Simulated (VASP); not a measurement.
# TePd (P6_3/mmc) in VASP: single point with PBEsol

Aim: the single point of TePd with PBEsol.

All numbers are computed with VASP 6.6.1; they aren't measurements. Logs are shortened: lines on timing, memory, paths and dates and some standing lists are left out, and cuts for length are marked.

## Step 1: The structure

Symmetry: P6_3/mmc, No. 194, hexagonal system. The conventional cell has a = 4.152 Å, b = 4.152 Å, c = 5.672 Å, α = 90.00°, β = 90.00°, γ = 120.00°. Around Te (site symmetry -6m2) lie 6 Pd at 2.79 Å. Pd (site symmetry -3m) has 6 Te at 2.79 Å and 2 Pd at 2.84 Å as nearest neighbours.

## Step 2: Single point, PBEsol

The input, INCAR:

```
PREC = Accurate ; ENCUT = 520
EDIFF = 1E-6 ; ISMEAR = 0
SIGMA = 0.15 ; LREAL = F
LASPH = T ; NELM = 60
ALGO = Normal ; ISIF = 2
LWAVE = F ; LCHARG = F
GGA = PS ; NBANDS = 24
```

The input, KPOINTS:

```
Automatic mesh
0
Gamma
  12 12 10
```

The input, POSCAR:

```
TePd
1.0
    4.1520982337      0.0000000000      0.0000000000
   -2.0760491169      3.5958225494      0.0000000000
    0.0000000000      0.0000000000      5.6719000000
Te Pd
2 2
Direct
    0.3333333333      0.6666666667      0.2500000000
    0.6666666667      0.3333333333      0.7500000000
    0.0000000000      0.0000000000      0.0000000000
    0.0000000000      0.0000000000      0.5000000000
```

Potentials or basis: VASP PAW PBE potentials, release 64 (Te, Pd).

On the command line:

```
> cat potpaw_PBE.64/Te/POTCAR potpaw_PBE.64/Pd/POTCAR > POTCAR
> mpirun -np 1 vasp_std > vasp.out
```

OUTCAR:

```text
PREC = Accurate
   ENCUT = 520
   EDIFF = 1E-6
   ISMEAR = 0
   LREAL = F
   LASPH = T
   NELM = 60
   ISIF = 2
   GGA = PS

 ion  position               nearest neighbor table
   1  0.333  0.667  0.250-   3 2.79   4 2.79   3 2.79   4 2.79   3 2.79   4 2.79
   2  0.667  0.333  0.750-   3 2.79   4 2.79   3 2.79   4 2.79   3 2.79   4 2.79
   3  0.000  0.000  0.000-   1 2.79   2 2.79   2 2.79   1 2.79   2 2.79   1 2.79   4 2.84   4 2.84

   4  0.000  0.000  0.500-   1 2.79   2 2.79   2 2.79   1 2.79   2 2.79   1 2.79   3 2.84   3 2.84

  LATTYP: Found a hexagonal cell.
 ALAT       =     4.1520982337
 C/A-ratio  =     1.3660322277

  Lattice vectors:

 A1 = (   4.1520982337,   0.0000000000,   0.0000000000)
 A2 = (  -2.0760491169,   3.5958225494,   0.0000000000)
 A3 = (   0.0000000000,   0.0000000000,   5.6719000000)

Analysis of symmetry for initial positions (statically):
=====================================================================
 Subroutine PRICEL returns:
 Original cell was already a primitive cell.

 Routine SETGRP: Setting up the symmetry group for a
 hexagonal supercell.

 Subroutine GETGRP returns: Found 24 space group operations
 (whereof 12 operations were pure point group operations)
 out of a pool of 24 trial point group operations.

The static configuration has the point symmetry D_3d.
 The point group associated with its full space group is D_6h.

Analysis of symmetry for dynamics (positions and initial velocities):
=====================================================================
 Subroutine PRICEL returns:
 Original cell was already a primitive cell.

 Routine SETGRP: Setting up the symmetry group for a
 hexagonal supercell.

 Subroutine GETGRP returns: Found 24 space group operations
 (whereof 12 operations were pure point group operations)
 out of a pool of 24 trial point group operations.

The dynamic configuration has the point symmetry D_3d.
 The point group associated with its full space group is D_6h.

 Subroutine INISYM returns: Found 24 space group operations
 (whereof 12 operations are pure point group operations),
 and found     1 'primitive' translations

----------------------------------------------------------------------------------------

                                     Primitive cell

  volume of cell :      84.6826

  direct lattice vectors                    reciprocal lattice vectors
     4.152098234  0.000000000  0.000000000     0.240842086  0.139050243  0.000000000
    -2.076049117  3.595822549  0.000000000     0.000000000  0.278100486  0.000000000
     0.000000000  0.000000000  5.671900000     0.000000000  0.000000000  0.176307763

  length of vectors
     4.152098234  4.152098234  5.671900000     0.278100486  0.278100486  0.176307763

  position of ions in fractional coordinates (direct lattice)
     0.333333333  0.666666667  0.250000000
     0.666666667  0.333333333  0.750000000
     0.000000000  0.000000000  0.000000000
     0.000000000  0.000000000  0.500000000

  ion indices of the primitive-cell ions
   primitive index   ion index
                 1           1
                 2           2
                 3           3
                 4           4

----------------------------------------------------------------------------------------

 KPOINTS: Automatic mesh

Automatic generation of k-mesh.
 Grid dimensions read from file:
 generate k-points for:   12   12   10

 Generating k-lattice:

  Cartesian coordinates                     Fractional coordinates (reciprocal lattice)
     0.020070174  0.011587520  0.000000000     0.083333333  0.000000000  0.000000000
     0.000000000  0.023175041  0.000000000     0.000000000  0.083333333  0.000000000
     0.000000000  0.000000000  0.017630776     0.000000000  0.000000000  0.100000000

  Length of vectors
     0.023175041  0.023175041  0.017630776

  Shift w.r.t. Gamma in fractional coordinates (k-lattice)
     0.000000000  0.000000000  0.000000000

 Subroutine IBZKPT returns following result:
 ===========================================

 Found    114 irreducible k-points:

 Following reciprocal coordinates:
            Coordinates               Weight
  0.000000  0.000000  0.000000      1.000000
  0.083333  0.000000  0.000000      6.000000
  0.166667  0.000000  0.000000      6.000000
  0.250000  0.000000  0.000000      6.000000
  0.333333  0.000000  0.000000      6.000000
  0.416667  0.000000  0.000000      6.000000
[... 16 lines left out ...]
  0.250000  0.000000  0.100000     12.000000
  0.333333  0.000000  0.100000     12.000000
 [... further k-points ...]
   k-points           NKPTS =    114   k-points in BZ     NKDIM =    114   number of bands    NBANDS=     24
   number of dos      NEDOS =    301   number of ions     NIONS =      4
   total plane-waves  NPLWV =  43008
   dimension x,y,z NGX =    32 NGY =   32 NGZ =   42
   dimension x,y,z NGXF=    64 NGYF=   64 NGZF=   84
   ions per type =               2   2
   NGX,Y,Z   is equivalent  to a cutoff of  12.81, 12.81, 12.31 a.u.
   NGXF,Y,Z  is equivalent  to a cutoff of  25.62, 25.62, 24.62 a.u.
 SYSTEM =  unknown system
   PREC   = accura    normal or accurate (medium, high low for compatibility)
   ISTART =      0    job   : 0-new  1-cont  2-samecut
   ICHARG =      2    charge: 1-file 2-atom 10-const
   ISPIN  =      1    spin polarized calculation?
   LNONCOLLINEAR =      F non collinear calculations
   LSORBIT =      F    spin-orbit coupling
   LASPH  =      T    aspherical Exc in radial PAW
   ENCUT  =  520.0 eV  38.22 Ry    6.18 a.u.   7.72  7.72 10.55*2*pi/ulx,y,z
   NELM   =     60;   NELMIN=  2; NELMDL= -5     # of ELM steps
   EDIFF  = 0.1E-05   stopping-criterion for ELM
   LREAL  =      F    real-space projection
   EDIFFG = 0.1E-04   stopping-criterion for IOM
   NSW    =      0    number of steps for IOM
   IBRION =     -1    ionic relax: 0-MD 1-quasi-New 2-CG
   NFREE  =      0    steps in history (QN), initial steepest desc. (CG)
   ISIF   =      2    stress and relaxation
   ISYM   =      2    0-nonsym 1-usesym 2-fastsym
   POTIM  = 0.5000    time-step for ionic-motion
   TEBEG  =    0.0;   TEEND  =   0.0 temperature during run
   PSTRESS=    0.0 pullay stress
   NELECT =      32.0000    total number of electrons
   NUPDOWN=      -1.0000    fix difference up-down
   EMIN   =  10.00;   EMAX   =-10.00  energy-range for DOS
   EFERMI =   0.00;   METHOD = LEGACY
   ISMEAR =     0;   SIGMA  =   0.15  broadening in eV -4-tet -1-fermi 0-gaus
   EFERMI_NEDOS =   21; number of points for ismear=-14 and -15
   IALGO  =     38    algorithm
   IMIX   =      4    mixing-type and parameters
     AMIX     =   0.40;   BMIX     =  1.00
     AMIX_MAG =   1.60;   BMIX_MAG =  1.00
  volume/ion in A,a.u.               =      21.17       142.87
  Fermi-wavevector in a.u.,A,eV,Ry     =   1.183568  2.236620 19.059504  1.400834
  Thomas-Fermi vector in A             =   2.319800
   LORBIT       =      0    0 simple, 1 ext, 2 COOP (PROOUT), +10 PAW based schemes
   GGA     = PS    functional components
   LHFCALC =     F    Hartree Fock is set to
   AEXX    =    0.0000 exact exchange contribution
   IVDW    =     0    specifies the selected vdW correction
   LEPSILON=     F    determine dielectric tensor
   LRPA    =     F    only Hartree local field effects (RPA)
 non-spin polarized calculation
 Gauss-broadening in eV      SIGMA  =   0.15
  energy-cutoff  :      520.00
  volume of cell :       84.68
 maximum number of plane-waves:      2319
 NGX is ok and might be reduce to    32
   NGX = 15   NGY = 15   NGZ = 21

 number of electron      31.9999995 magnetization

 Free energy of the ion-electron system (eV)
  ---------------------------------------------------
  ext. energy  EPLUGINS =         0.00000000
  ---------------------------------------------------
  free energy    TOTEN  =       -20.51971324 eV

  energy without entropy =      -20.49748132  energy(sigma->0) =      -20.50859728

 E-fermi :   9.0758     XC(G=0): -11.2811

 val. band max:        9.0699085306   @ k =   0.2500   0.2500   0.2000
 cond. band min:       9.0759973536   @ k =   0.0833   0.0833   0.5000
 fundamental gap:      0.0060888230
 Fermi energy:         9.0757649957

 k-point     1 :       0.0000    0.0000    0.0000
  band No.  band energies     occupation
      1      -4.4373      2.00000
      2      -2.0508      2.00000
      3       2.5149      2.00000
      4       3.6150      2.00000
      5       3.6150      2.00000
      6       4.5651      2.00000
[... 16 lines left out ...]
     23      17.1072      0.00000
     24      17.1072      0.00000

 k-point     2 :       0.0833    0.0000    0.0000
  band No.  band energies     occupation
      1      -4.3737      2.00000
      2      -2.0735      2.00000
      3       2.6023      2.00000
      4       3.6388      2.00000
      5       3.6758      2.00000
      6       4.5437      2.00000
[... 16 lines left out ...]
     23      16.2516      0.00000
     24      16.6084      0.00000

 k-point     3 :       0.1667    0.0000    0.0000
  band No.  band energies     occupation
      1      -4.1881      2.00000
      2      -2.1384      2.00000
      3       2.8587      2.00000
      4       3.7012      2.00000
      5       3.8445      2.00000
      6       4.4208      2.00000
[... 16 lines left out ...]
     23      15.3150      0.00000
     24      15.8030      0.00000
[... 514 lines left out ...]
 k-point    23 :       0.2500    0.0000    0.1000
  band No.  band energies     occupation
      1      -3.8663      2.00000
      2      -2.2917      2.00000
      3       3.1937      2.00000
      4       3.8058      2.00000
      5       3.9087      2.00000
      6       4.3143      2.00000
[... 16 lines left out ...]
     23      15.6000      0.00000
     24      16.3888      0.00000

 k-point    24 :       0.3333    0.0000    0.1000
  band No.  band energies     occupation
      1      -3.5133      2.00000
      2      -2.4020      2.00000
      3       3.1473      2.00000
      4       3.6420      2.00000
      5       3.8538      2.00000
      6       4.6340      2.00000
[... 16 lines left out ...]
     23      16.2459      0.00000
     24      17.5385      0.00000

 [... further k-points ...]

------------------------ aborting loop because EDIFF is reached ----------------------------------------

  FORCE on cell =-STRESS in cart. coord.  units (eV):
  Direction    XX          YY          ZZ          XY          YZ          ZX
  --------------------------------------------------------------------------------------
  -------------------------------------------------------------------------------------
  Total       -0.2672621     -0.2672621     -0.7510600      0.0000000     -0.0000000     -0.0000000
  in kB       -5.0565408     -5.0565408    -14.2098927      0.0000000     -0.0000000     -0.0000000
  external PRESSURE =      -8.1076581 kB  Pullay stress =       0.0000000 kB

 VOLUME and BASIS-vectors are now :
 -----------------------------------------------------------------------------
  energy-cutoff  :      520.00
  volume of cell :       84.68
      direct lattice vectors                 reciprocal lattice vectors
     4.152098234  0.000000000  0.000000000     0.240842086  0.139050243  0.000000000
    -2.076049117  3.595822549  0.000000000     0.000000000  0.278100486  0.000000000
     0.000000000  0.000000000  5.671900000     0.000000000  0.000000000  0.176307763

 POSITION                                       TOTAL-FORCE (eV/Angst)
 -----------------------------------------------------------------------------------
     -0.00000      2.39722      1.41797        -0.000000     -0.000000      0.000000
      2.07605      1.19861      4.25392        -0.000000      0.000000      0.000000
      0.00000      0.00000      0.00000         0.000000      0.000000      0.000000
      0.00000      0.00000      2.83595         0.000000      0.000000      0.000000
 -----------------------------------------------------------------------------------
    total drift:                               -0.000000      0.000000      0.000000

  FREE ENERGIE OF THE ION-ELECTRON SYSTEM (eV)
  ---------------------------------------------------
  free  energy   TOTEN  =       -20.5197132402 eV

  energy  without entropy=      -20.4974813249  energy(sigma->0) =      -20.50859728
```

Run time: 2.8 min. Hardware: 1 thread of AMD EPYC 7R13 (Zen 3), shared host; peak memory 0.32 GiB.

What came out:

| Quantity | Value |
| --- | --- |
| Free energy | -20.5197 eV |
| Pressure | -0.8 GPa |
| Band gap on the k mesh | none (metal or under the smearing width) |

Stress tensor (GPa, compression positive):
```
-0.51  0.00  0.00
 0.00 -0.51  0.00
 0.00  0.00 -1.42
```

Caveat: the PAW data sets were made with another functional, which shifts forces and pressure a little. Spin-orbit coupling is left out, which matters for the levels of Te.
